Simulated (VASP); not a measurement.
Wanted: the native input for a VASP 6.6.1 run.

- Task: single point
- Functional: PBE
- Potentials or basis: VASP PAW PBE potentials, release 64 (La, Sb)
- Cutoff: 520 eV
- k mesh: 6 × 6 × 6
- Occupations: gaussian, width 0.05 eV
- Spin: non-collinear spin, zero start, spin-orbit coupling
- Starting moments: [[0.0, 0.0, 0.0], [0.0, 0.0, 0.0]] μB
- Dipole correction: no
- Further INCAR settings: ALGO = Normal; EDIFF = 1e-06; NBANDS = 28

The structure of LaSb lies in POSCAR:

```
LaSb
1.0
    0.0000000000      3.2450000000      3.2450000000
    3.2450000000      0.0000000000      3.2450000000
    3.2450000000      3.2450000000      0.0000000000
La Sb
1 1
Direct
    0.0000000000      0.0000000000      0.0000000000
    0.5000000000      0.5000000000      0.5000000000
```

These files were run (other wordings do the same):

INCAR

```
SYSTEM = LaSb
PREC = Accurate
ENCUT = 520
EDIFF = 1E-6
ISMEAR = 0
SIGMA = 0.05
LREAL = .FALSE.
LASPH = .TRUE.
NELM = 150
ALGO = Normal
ISIF = 2
LWAVE = .FALSE.
LCHARG = .FALSE.
MAGMOM = 0 0 0 0 0 0
LORBIT = 11
LSORBIT = .TRUE.
GGA_COMPAT = .FALSE.
LORBMOM = .TRUE.
LMAXMIX = 6
GGA = PE
NBANDS = 28
```

KPOINTS

```
regular mesh
0
G
  6 6 6
  0 0 0
```

Potentials or basis: VASP PAW PBE potentials, release 64 (La, Sb).

Command:

```console
$ cat potpaw_PBE.64/La/POTCAR potpaw_PBE.64/Sb/POTCAR > POTCAR
$ mpirun -np 1 vasp_ncl > vasp.out
```

It gave:

```yaml
Pressure: 1.4 GPa
Net_moment: 0.00 μB per cell
Valence_electrons_inside_the_program's_atomic_spheres: La 8.48; Sb 2.56
```

Run time: 79 s on 1 thread of Intel(R) Xeon(R) Platinum 8488C (Sapphire Rapids) (shared host), peak memory 0.39 GiB.
